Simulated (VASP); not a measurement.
La2MgSi2, 10 atoms in the cell. The structure is tetragonal, space group P4/mbm (No. 127). Conventional cell: a = 7.535 Å, b = 7.535 Å, c = 4.490 Å, α = 90.00°, β = 90.00°, γ = 90.00°. Around La (site symmetry m2m) lie 6 Si at 3.15 to 3.19 Å and 4 Mg at 3.56 Å. Mg (site symmetry 4/m) is surrounded by 4 Si at 3.04 Å. Si (site symmetry m2m) has 1 Si at 2.40 Å as nearest neighbours. The cell comes from a database or a generator and needn't be the stable form of this composition.

```yaml
Program: VASP 6.6.1
Task: single point
Functional: PBE
Potentials_or_basis: VASP PAW PBE potentials, release 64 (La, Mg, Si)
Cutoff: 520 eV
k_mesh: 2 × 2 × 4
Occupations: gaussian, width 0.1 eV
Spin: no spin polarisation
Dipole_correction: no
Further_INCAR_settings: ALGO = Normal; EDIFF = 1e-06; NBANDS = 43
```

Potentials or basis: VASP PAW PBE potentials, release 64 (La, Mg, Si).

Launch:

```console
$ cat potpaw_PBE.64/La/POTCAR potpaw_PBE.64/Mg/POTCAR potpaw_PBE.64/Si/POTCAR > POTCAR
$ mpirun -np 1 vasp_std > vasp.out
```

Hardware: 1 thread of Intel(R) Xeon(R) Platinum 8259CL CPU @ 2.50GHz (Skylake/Cascade Lake), with other jobs on the host.

**Question.** Estimate the wall time of this run.

**Answer.** Run time: 3.2 min on 1 thread of Intel(R) Xeon(R) Platinum 8259CL CPU @ 2.50GHz (Skylake/Cascade Lake), on a shared host, peak memory 0.37 GiB. Counts: scf iterations 15, k points 9.
